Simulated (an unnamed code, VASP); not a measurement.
# Cross-check of ScGa3 between VASP and the unnamed code

One calculation is typed for both programs; each brings its own data sets and cutoff. How far apart do they land? The cell is taken from a series of VASP runs on this material, whose earlier steps may have relaxed, scaled or displaced it; both programs get it as it stands.

Program: the unnamed code. Level of theory: plane waves, with VASP 6.6.1 beside it; relaxation of cell and atoms at PBEsol with D3(BJ). Results are calculated unless marked as measured.

## 1. Set-up

Symmetry: Pm-3m, No. 221, cubic system. The conventional cell has a = 3.988 Å, b = 3.988 Å, c = 3.988 Å, α = 90.00°, β = 90.00°, γ = 90.00°. Nearest to Ga lie 8 Ga at 2.82 Å and 4 Sc at 2.82 Å. Nearest to Sc lie 12 Ga at 2.82 Å. Farther neighbours are not listed.

Structure file:

```xyz
4
Lattice="3.9884 0.0000 0.0000 0.0000 3.9884 0.0000 0.0000 0.0000 3.9884" Properties=species:S:1:pos:R:3 pbc="T T T"
Ga    1.9942    1.9942    0.0000
Ga    1.9942    0.0000    1.9942
Ga    0.0000    1.9942    1.9942
Sc    0.0000    0.0000    0.0000
```

## 2. VASP: relaxation of cell and atoms, PBEsol with D3(BJ)

The relaxed volume is the usual yardstick between codes: its relative difference is about their pressure difference at one cell divided by the bulk modulus.

Lines of VASP's logs that name or quote its potential files are left out.

INCAR reads:

```
SYSTEM = ScGa3
PREC = Accurate
ENCUT = 450
EDIFF = 1E-06
NELM = 100
ISMEAR = 1
SIGMA = 0.15
LREAL = .FALSE.
ALGO = Normal
GGA = PS
IVDW = 12
NBANDS = 31
LASPH = .TRUE.
LORBIT = 11
LWAVE = .FALSE.
LCHARG = .FALSE.
KPAR = 8
IBRION = 2
NSW = 50
ISIF = 3
EDIFFG = -0.006
```

POSCAR reads:

```
ScGa3
1.0
    3.9883855508      0.0000000000      0.0000000000
    0.0000000000      3.9883855508      0.0000000000
    0.0000000000      0.0000000000      3.9883855508
Ga Sc
3 1
Direct
    0.5000000000      0.5000000000      0.0000000000
    0.5000000000      0.0000000000      0.5000000000
    0.0000000000      0.5000000000      0.5000000000
    0.0000000000      0.0000000000      0.0000000000
```

KPOINTS reads:

```
Automatic mesh
0
Gamma
10 10 10
0 0 0
```

The projector-augmented-wave data sets are Ga_d and Sc_sv (PBE family, release 64).

Launch:

```sh
$ mpirun -np 8 vasp_std
```

Numbers of over 12 decimals in the logs are rounded to 6 here.

Output:

```text
[banner, memory and clock lines left out]
running    8 mpi-ranks, on    1 nodes
 distrk:  each k-point on    1 cores,    8 groups
 distr:  one band on    1 cores,    1 groups

 POSCAR found type information on POSCAR GaSc
 POSCAR found :  2 types and       4 ions
|                                                                             |
|           W    W    AA    RRRRR   N    N  II  N    N   GGGG   !!!           |
|           W    W   A  A   R    R  NN   N  II  NN   N  G    G  !!!           |
|           W    W  A    A  R    R  N N  N  II  N N  N  G       !!!           |
|           W WW W  AAAAAA  RRRRR   N  N N  II  N  N N  G  GGG   !            |
|           WW  WW  A    A  R   R   N   NN  II  N   NN  G    G                |
|           W    W  A    A  R    R  N    N  II  N    N   GGGG   !!!           |
|                                                                             |
|     For optimal performance we recommend to set                             |
|       NCORE = 2 up to number-of-cores-per-socket                            |
|     NCORE specifies how many cores store one orbital (NPAR=cpu/NCORE).      |
|     This setting can greatly improve the performance of VASP for DFT.       |
|     The default, NCORE=1 might be grossly inefficient on modern             |
|     multi-core architectures or massively parallel machines. Do your        |
|     Unfortunately you need to use the default for GW and RPA                |
|     calculations (for HF NCORE is supported but not extensively tested      |
|     yet).                                                                   |
|                                                                             |

|                                                                             |
|               ----> ADVICE to this user running VASP <----                  |
|                                                                             |
|     You enforced a specific xc type in the INCAR file but a different       |
|     [... a line on the potential file left out ...]
|     I HOPE YOU KNOW WHAT YOU ARE DOING!                                     |
|                                                                             |

 LDA part: xc-table for (Slater+PW92), standard interpolation
 POSCAR, INCAR and KPOINTS ok, starting setup
 FFT: planning ... GRIDC
 FFT: planning ... GRID_SOFT
 FFT: planning ... GRID
 WAVECAR not read
 entering main loop
       N       E                     dE             d eps       ncg     rms          rms(c)
DAV:   1     0.389009715200E+03    0.38901E+03   -0.21612E+04  3583   0.264E+03
DAV:   2     0.241806304648E+02   -0.36483E+03   -0.35771E+03  3472   0.593E+02
DAV:   3    -0.184702223939E+02   -0.42651E+02   -0.41872E+02  4237   0.173E+02
DAV:   4    -0.198826918536E+02   -0.14125E+01   -0.13939E+01  4356   0.330E+01
DAV:   5    -0.199273843647E+02   -0.44693E-01   -0.44677E-01  4632   0.625E+00    0.970E+00
DAV:   6    -0.189270377725E+02    0.10003E+01   -0.32832E+00  4707   0.163E+01    0.338E+00
DAV:   7    -0.188457582894E+02    0.81279E-01   -0.16387E-01  4034   0.416E+00    0.177E+00
DAV:   8    -0.188221547030E+02    0.23604E-01   -0.54174E-02  4687   0.169E+00    0.207E-01
DAV:   9    -0.188213864610E+02    0.76824E-03   -0.68625E-03  4031   0.991E-01    0.683E-02
DAV:  10    -0.188213318062E+02    0.54655E-04   -0.62682E-04  4668   0.287E-01    0.397E-02
DAV:  11    -0.188213163707E+02    0.15435E-04   -0.18925E-04  4410   0.168E-01    0.806E-03
DAV:  12    -0.188213169675E+02   -0.59680E-06   -0.14745E-05  4411   0.372E-02    0.155E-03
DAV:  13    -0.188213171044E+02   -0.13690E-06   -0.16656E-06  3057   0.132E-02
   1 F= -.20486548E+02 E0= -.20486403E+02  d E =-.204865E+02
 curvature:   0.00 expect dE= 0.000E+00 dE for cont linesearch  0.000E+00
 trial: gam= 0.00000 g(F)=  0.000E+00 g(S)=  0.157E-04 ort = 0.000E+00 (trialstep = 0.100E+01)
 search vector abs. value=  0.157E-04
 reached required accuracy - stopping structural energy minimisation
```

Hardware: 8 MPI ranks of Intel Xeon 6975P-C (Granite Rapids), shared host.

Parts of OUTCAR (step 2):

```text
ion  position               nearest neighbor table
   1  0.500  0.500  0.000-   2 2.82   3 2.82   4 2.82   2 2.82   3 2.82   2 2.82   4 2.82   2 2.82
                             3 2.82   4 2.82   3 2.82   4 2.82
   2  0.500  0.000  0.500-   1 2.82   3 2.82   4 2.82   1 2.82   4 2.82   1 2.82   3 2.82   1 2.82
                             3 2.82   4 2.82   4 2.82   3 2.82
   3  0.000  0.500  0.500-   1 2.82   2 2.82   4 2.82   1 2.82   4 2.82   2 2.82   4 2.82   4 2.82
                             1 2.82   2 2.82   1 2.82   2 2.82
   4  0.000  0.000  0.000-   1 2.82   2 2.82   3 2.82   2 2.82   3 2.82   1 2.82   3 2.82   3 2.82
                             1 2.82   2 2.82   2 2.82   1 2.82

  LATTYP: Found a simple cubic cell.
 ALAT       =     3.9883855508

 Subroutine GETGRP returns: Found 48 space group operations
 (whereof 48 operations were pure point group operations)

The static configuration has the point symmetry O_h .

 Found     56 irreducible k-points:

   k-points           NKPTS =     56   k-points in BZ     NKDIM =     56   number of bands    NBANDS=     31

   dimension x,y,z NGX =    28 NGY =   28 NGZ =   28
   dimension x,y,z NGXF=    56 NGYF=   56 NGZF=   56

   ENCUT  =  450.0 eV  33.07 Ry    5.75 a.u.   6.90  6.90  6.90*2*pi/ulx,y,z

   NELECT =      50.0000    total number of electrons

 k-points in reciprocal lattice and weights: Automatic mesh
   0.00000000  0.00000000  0.00000000       0.001
   0.10000000  0.00000000  0.00000000       0.006
   0.20000000  0.00000000  0.00000000       0.006
   0.30000000  0.00000000  0.00000000       0.006
   0.40000000  0.00000000  0.00000000       0.006
   0.50000000  0.00000000  0.00000000       0.003
   0.10000000  0.10000000  0.00000000       0.012
   0.20000000  0.10000000  0.00000000       0.024
   0.30000000  0.10000000  0.00000000       0.024
[...]
0.50000000  0.50000000  0.40000000       0.006
   0.50000000  0.50000000  0.50000000       0.001

 average (electrostatic) potential at core
       1 -63.1531       2 -63.1531       3 -63.1531       4 -43.2020

 E-fermi :   7.1199

 k-point     1 :       0.0000    0.0000    0.0000
  band No.  band energies     occupation
    ...
     21       3.8629      2.00000
     22       3.8629      2.00000
     23       4.9354      2.00000
     24       4.9354      2.00000
     25       4.9354      2.00000
     26       8.9268     -0.00000
     27       8.9268     -0.00000
     28       8.9268     -0.00000
     29      10.2534      0.00000
     30      11.0764      0.00000
    ...

 k-point     2 :       0.1000    0.0000    0.0000
  band No.  band energies     occupation
    ...
     21       2.9689      2.00000
     22       3.9424      2.00000
     23       4.9660      2.00000
     24       4.9660      2.00000
     25       5.6607      2.00000
     26       8.8326     -0.00000
     27       8.8326     -0.00000
     28       8.9374     -0.00000
     29      10.2752      0.00000
     30      10.5380      0.00000
    ...

 k-point     3 :       0.2000    0.0000    0.0000
  band No.  band energies     occupation
    ...
     21       1.6594      2.00000
     22       4.1819      2.00000
     23       5.0429      2.00000
     24       5.0429      2.00000
     25       6.5699      2.00000
     26       8.6577     -0.00000
     27       8.6577     -0.00000
     28       8.9655     -0.00000
     29       9.0645     -0.00000
     30      10.7972      0.00000
    ...

 Edisp (eV)   -1.66523

  Total       0.02086     0.02086     0.02086    -0.00000    -0.00000    -0.00000
  in kB       0.52686     0.52686     0.52686    -0.00000    -0.00000    -0.00000
  external pressure =        0.53 kB  Pullay stress =        0.00 kB

  energy-cutoff  :      450.00
  volume of cell :       63.44
      direct lattice vectors                 reciprocal lattice vectors
     3.988385551  0.000000000  0.000000000     0.250728017  0.000000000  0.000000000
     0.000000000  3.988385551  0.000000000     0.000000000  0.250728017  0.000000000
     0.000000000  0.000000000  3.988385551     0.000000000  0.000000000  0.250728017

 POSITION                                       TOTAL-FORCE (eV/Angst)
 -----------------------------------------------------------------------------------
      1.99419      1.99419      0.00000         0.000000      0.000000      0.000000
      1.99419      0.00000      1.99419         0.000000      0.000000      0.000000
      0.00000      1.99419      1.99419         0.000000      0.000000      0.000000
      0.00000      0.00000      0.00000         0.000000      0.000000      0.000000
 -----------------------------------------------------------------------------------
    total drift:                                0.000000      0.000000      0.000000

  FREE ENERGIE OF THE ION-ELECTRON SYSTEM (eV)
  ---------------------------------------------------
  free  energy   TOTEN  =       -20.4865484473 eV

  energy  without entropy=      -20.4861128618  energy(sigma->0) =      -20.48640325

 reached required accuracy - stopping structural energy minimisation

 total charge
# of ion       s       p       d       tot
------------------------------------------
    1        0.940   0.799   9.974  11.713
    2        0.940   0.799   9.974  11.713
    3        0.940   0.799   9.974  11.713
    4        2.182   6.150   1.319   9.650
--------------------------------------------------
tot          5.002   8.548  31.240  44.789

[... 3 further parts left out ...]
```

CONTCAR:

```
ScGa3
   1.00000000000000
     3.9883855507999999    0.0000000000000000    0.0000000000000000
     0.0000000000000000    3.9883855507999999    0.0000000000000000
     0.0000000000000000    0.0000000000000000    3.9883855507999999
  Ga              Sc
     3     1
Direct
     0.5000000000000000    0.5000000000000000    0.0000000000000000
     0.5000000000000000    0.0000000000000000    0.5000000000000000
     0.0000000000000000    0.5000000000000000    0.5000000000000000
     0.0000000000000000    0.0000000000000000    0.0000000000000000
```

## 3. The unnamed code: relaxation of cell and atoms, PBEsol with D3(BJ)

The unnamed code runs on its default PAW (the set named soft_2) files.

The same cell, functional, mesh and smearing now go to the unnamed code, which takes its cutoff from its data sets.

input.yaml reads:

```yaml
crystal:
  lattice:
    - [3.9883855508, 0.0, 0.0]
    - [0.0, 3.9883855508, 0.0]
    - [0.0, 0.0, 3.9883855508]
  atoms:
    - { symbol: Ga, position: [0.5, 0.5, 0.0] }
    - { symbol: Ga, position: [0.5, 0.0, 0.5] }
    - { symbol: Ga, position: [0.0, 0.5, 0.5] }
    - { symbol: Sc, position: [0.0, 0.0, 0.0] }
hamiltonian:
  xc: pbesol
  pseudopotentials: { kind: paw }
  dispersion: d3bj
kpoints:
  mp_grid: { grid: [10, 10, 10] }
scf:
  occupations: { method: methfessel_paxton, width: 0.15 }
relax:
  f_tol: 0.01
  max_steps: 60
  cell: { stress_tol: 0.05 }
output:
  forces: true
  stress: true
```

Launch:

```sh
$ dft run input.yaml --threads 4 --pin off --max-ram 9216MiB --backend cpu --events-out ev --progress --plain --runs-dir out
```

Output:

```text
Engine: dft, aarch64-unknown-linux-gnu
Pseudopotentials: kind: paw
Pseudopotential: Ga, paw, valence charge 13, recommended cutoff 420 eV (normal), Ga.paw
Pseudopotential: Sc, paw, valence charge 11, recommended cutoff 420 eV (normal), Sc.paw
Functional definition: PBEsol
  exchange = pbesol_x
  correlation = pbesol_c
Crystal: 4 atoms, lattice volume = 63.444 Å³
Basis set: ecut = 420 eV, 1237 PW (Γ), exchange–correlation on 54×54×54 points (8 copies of the dense FFT grid, shifted against one another)
Bands: 30, of which v1, the nominal top of the filled ones, is band 25 counted from 1 (24 counted from 0)
Symmetry: 48 space group operations
Space group: Pm-3m (ITA 221), of the structure as read, at distance tolerance 4.0e-5 Å
k-points: 56 of 1000
Non-local potential: Ga, projectors of the file, l = 0: 2, l = 1: 2, l = 2: 3, l = 3: 1
Non-local potential: Sc, projectors of the file, l = 0: 3, l = 1: 2, l = 2: 3, l = 3: 1
PAW form: soft (Blöchl's): semilocal exchange-correlation on the pseudo side does not see the compensation charge
PAW frozen core: Ga, regenerated for the run's functional, and the local potential with it (the file was generated under x = pbe(κ = 0.804, μ = 0.219515), c = pbe(β = 0.066725))
PAW frozen core: Sc, regenerated for the run's functional, and the local potential with it (the file was generated under x = pbe(κ = 0.804, μ = 0.219515), c = pbe(β = 0.066725))
PAW one-centre angular grid: Ga, 590 points (default); XC on 64 Gauss nodes
PAW one-centre angular grid: Sc, 590 points (default); XC on 64 Gauss nodes
Initial density: superposition of atomic densities (neutral atoms: chi_scale 0, normalization atom), corrected by the library's trained network
Initial wavefunctions: pseudopotential atomic-orbital guess
Functional: x = pbesol(κ = 0.804, μ = 0.123457), c = pbesol(β = 0.046)
SCF iter   1: F=—  HF=-13344.824323 eV  |F-HF|=—  |Δ(HF+E_count)|=         —  Δρ=3.70e-3  dr2=1.85e-2  ethr=1.77e-3  ⟨swp⟩=5.3  Hψ=6255  notcnv=0
preconditioner: auto → Kerker (q_TF=auto, 2.622 Å⁻¹)  [metal: Δε(μ)=0.017 eV  Ē_g=16.111 eV  σ=0.150 eV  W_gap=0.09  n_scr=18 (ndim 8)  ℏωp=32.3 eV  f_vac=0.000  D(μ)=1.59/eV (n_scr^D=6)]
SCF iter   2: F=—  HF=-13344.820457 eV  |F-HF|=—  |Δ(HF+E_count)|=   3.87e-3  S|Δr|=    0.00e0  Δρ=2.15e-3  dr2=7.10e-3  ethr=3.71e-5  ⟨swp⟩=2.1  Hψ=3284  notcnv=0
SCF iter   3: F=—  HF=-13344.818798 eV  |F-HF|=—  |Δ(HF+E_count)|=   1.66e-3  S|Δr|=    0.00e0  Δρ=1.30e-3  dr2=2.26e-3  ethr=1.42e-5  ⟨swp⟩=2.5  Hψ=2861  notcnv=0
SCF iter   4: F=—  HF=-13344.817964 eV  |F-HF|=—  |Δ(HF+E_count)|=   8.33e-4  S|Δr|=    0.00e0  Δρ=2.46e-4  dr2=3.62e-5  ethr=4.53e-6  ⟨swp⟩=2.0  Hψ=2633  notcnv=0
SCF iter   5: F=—  HF=-13344.817930 eV  |F-HF|=—  |Δ(HF+E_count)|=   3.42e-5  S|Δr|=    0.00e0  Δρ=8.44e-5  dr2=3.46e-6  ethr=7.23e-8  ⟨swp⟩=2.2  Hψ=2295  notcnv=0
SCF iter   6: F=—  HF=-13344.817930 eV  |F-HF|=—  |Δ(HF+E_count)|=   5.30e-7  S|Δr|=    0.00e0  Δρ=2.06e-5  dr2=2.59e-7  ethr=6.91e-9  ⟨swp⟩=2.0  Hψ=3051  notcnv=0
SCF iter   7: F=-13344.817930 eV  HF=-13344.817930 eV  |F-HF|=1.42e-9  |Δ(HF+E_count)|=  4.80e-10  S|Δr|=    0.00e0  Δρ=6.63e-6  dr2=2.33e-8  ethr=2.00e-10  ⟨swp⟩=4.0  Hψ=5672  notcnv=0
SCF 1 converged in 7 iterations: F = -13344.817930 eV  dr2 = 2.33e-8
  greatest PAW one-centre occupation: 0.998 electrons in one spin orbital (limit 2), on the Sc atom at site 3 (counted from 0), in its partial waves of l = 0
relax step   1: F+E_penalty+E_count = -13344.81792956 eV  Δ(F+E_penalty+E_count) = +0.000e0 eV  max|allowed force component| = 1.028e-28 eV/Å  Δτ_max = 0.0000 Å  P = -0.073 GPa  Ω = 63.444 Å³  (7 SCF iters, dr2 threshold 1.00e-7 eV, accepted)
[...]
relax step   2: F+E_penalty+E_count = -13344.81795902 eV  Δ(F+E_penalty+E_count) = -2.945e-5 eV  max|allowed force component| = 3.353e-30 eV/Å  Δτ_max = 0.0000 Å  P = +0.018 GPa  Ω = 63.381 Å³  energy of the carried Pulay correction = +1.857e-5 eV  (5 SCF iters, dr2 threshold 1.34e-8 eV, accepted)
[...]
relax step   3: F+E_penalty+E_count = -13344.81794748 eV  Δ(F+E_penalty+E_count) = +1.154e-5 eV  max|allowed force component| = 6.607e-30 eV/Å  Δτ_max = 0.0000 Å  P = +0.018 GPa  Ω = 63.381 Å³  stress off target by 1.76e-2 GPa  SCF on the basis re-selected at this cell (its energy is not comparable with the rows above)  (4 SCF iters)
basis re-selected at this cell: Δ(F+E_penalty+E_count) = +1.154e-5 eV, ΔP = -0.000 GPa vs the last step (what re-selecting the basis moved, of the pressure what is left beyond the Pulay correction that the steps carried, after the strain that the cell walked since its last selection, with what the two solves' SCF thresholds leave and, on support functions, any second-order correction that the steps lacked; it is no m [...]
SCF converged after 4 iterations
Stability not checked: this state was not tested for a lower state beside it, because cold or Methfessel-Paxton smearing, or corrected tetrahedra, fill the levels in a way that the test cannot read (fill_not_monotonic; see scf.lower_state_search)
Free energy (F): -13344.817947 eV
Harris-Foulkes:  -13344.817947 eV  (|F-HF|=1.27e-11)
Internal energy: -13344.817508 eV  (E = F + TS)
E sigma→0 (E₀):  -13344.817838 eV
Entropy (-TS):   -0.000440 eV (-0.110 meV/atom)
Fermi energy:    13.020989 eV
--- Per-component energies (eV) ---
  E_band       = -116.339158
  E_kinetic    = 617.044743
  E_local      = -5646.264123  (includes V_loc(G=0)·N_el)
  E_nonlocal   = 1356.288350
  E_hartree    = 2602.923946
  E_xc         = -315.206470
  E_vxc        = -310.937065  (∫ρ·V_xc dr)
  E_paw        = -6773.871005  (= ΣΔE_a)
  E_vpaw       = -1338.318819  (= ΣTr[D̂ρ^β])
  E_aug_tail   = -0.000300  (compensation charges beyond the density's cutoff)
  E_ewald      = -5186.783208
  E_disp       = -1.667400  (pairwise vdW)
  E_core_change = 2.717959  (= ΣΔE_core)
  E_smearing   = -0.000440  (= −TS)
  E_closure    = -0.000000  (closes the sum)
  Σ components = -13344.817947   (vs F -13344.817947, Δ=0.00e0)
--- Forces (eV/Å), atoms counted from 1 ---
  atom   1  Ga     0.00000000    -0.00000000     0.00000000
  atom   2  Ga     0.00000000     0.00000000     0.00000000
  atom   3  Ga     0.00000000     0.00000000     0.00000000
  atom   4  Sc     0.00000000    -0.00000000     0.00000000
  max |Σ_I F_I| component: 1.58e-29 eV/Å
--- Stress (GPa, compression-positive) ---
        0.017564      -0.000000      -0.000000
       -0.000000       0.017564       0.000000
       -0.000000       0.000000       0.017564
  P = ⅓ Tr σ = 0.0176 GPa (0.176 kbar)
--- Relaxed structure (2 steps of the walk, 2 accepted, 1 SCFs on fresh bases) ---
  F+E_penalty+E_count = -13344.81794748 eV   max|allowed force component| = 6.607e-30 eV/Å   (the final SCF, on the basis selected at the relaxed cell)
  cell:  # Å, volume = 63.3814 Å³
    - [3.987071, 0, 0]
    - [0, 3.987071, 0.0]
    - [0, 0.0, 3.987071]
  atoms:
    - { symbol: Ga, position: [0.5, 0.5, 0] }
    - { symbol: Ga, position: [0.5, 0, 0.5] }
    - { symbol: Ga, position: [0, 0.5, 0.5] }
    - { symbol: Sc, position: [0, 0, 0] }
```

Run time: 4.4 s. Hardware: 4 threads of Arm Neoverse V1, shared host; peak memory 0.43 GiB; 16 s of CPU time.

## 4. Comparison

Known differences besides the potentials themselves: both relaxations stop at a tolerance, which leaves soft axes loose, and VASP keeps its plane-wave basis; the cutoff is 420 eV in the unnamed code and 450 eV in VASP; the unnamed code makes its cores anew for this functional, VASP keeps those of its PBE data sets; the unnamed code adds a Pulay correction to the stress that steers its cell, VASP none. Total energies have different zeros and are not compared.

Compared:

```
                                         quantity  unnamed  VASP  difference
                                      volume (Å³)   63.38  63.44     -0.10 %
edge a after relaxation, in the typed setting (Å)   3.987  3.988     -0.03 %
```

The walks stopped with 0.02 GPa left in the unnamed code and 0.05 GPa in VASP; each walk ends within a tolerance, so the volume difference is uncertain by about these residues over the bulk modulus, most in soft cells.

## 5. What came out

```
difference in volume (relaxation of cell and atoms, PBEsol with D3(BJ)) : -0.099 %
```

In words: The difference in volume is -0.099 % (relaxation of cell and atoms, PBEsol with D3(BJ)), within the 1.2 % picked in this series as the mark of a large difference, as far as the stopping tolerances let one tell. How closely two codes agree says nothing of how well the functional describes the real material.

[Lines on the potential files, build, host, timing and source positions are cut from VASP's logs without a mark.]

[Logs are printed without paths, hosts, clocks, repeated set-up lines and the standing remarks that a program may print on its own settings, such as how far it seeks lower states.]

[Hosts, paths, dates, database ids (printed as entryN), source tags and the programs' standing remarks are cut or masked in the printed files.]
